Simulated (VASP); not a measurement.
A run of VASP 6.6.1:

Contents of INCAR:

```
PREC     = Accurate       # precision mode
ENCUT    = 900            # plane-wave cutoff, eV
EDIFF    = 1E-8           # SCF threshold, eV
ISMEAR   = 1              # smearing method
SIGMA    = 0.1            # smearing width, eV
LREAL    = False          # projectors in reciprocal space
LASPH    = True           # aspherical terms in the spheres
NELM     = 100            # most SCF steps
ALGO     = Normal         # electronic algorithm
ISIF     = 2              # what is computed and relaxed
LWAVE    = False          # write WAVECAR
LCHARG   = False          # write CHGCAR
GGA      = PE             # functional
ADDGRID  = False
```

Contents of KPOINTS:

```
regular mesh
0
Gamma
  19 19 19
```

The input POSCAR:

```
AlRh
1.0
    2.9773224700      0.0000000000      0.0000000000
    0.0000000000      2.9773224700      0.0000000000
    0.0000000000      0.0000000000      2.9773224700
Rh Al
1 1
Direct
    0.5000000000      0.5000000000      0.5000000000
    0.0000000000      0.0000000000      0.0000000000
```

Potentials or basis: VASP PAW PBE potentials, release 64 (Rh_pv, Al).

Run with:

```console
$ cat potpaw_PBE.64/Rh_pv/POTCAR potpaw_PBE.64/Al/POTCAR > POTCAR
$ mpirun -np 1 vasp_std > vasp.out
```

Hardware: 1 thread of Intel(R) Xeon(R) 6975P-C (Granite Rapids) (shared host).

Problem. Estimate the wall time of this run.

Solution. Wall time 54 s on 1 thread of Intel(R) Xeon(R) 6975P-C (Granite Rapids), on a shared host, peak memory 0.32 GiB. Counts: scf iterations 15, k points 220.
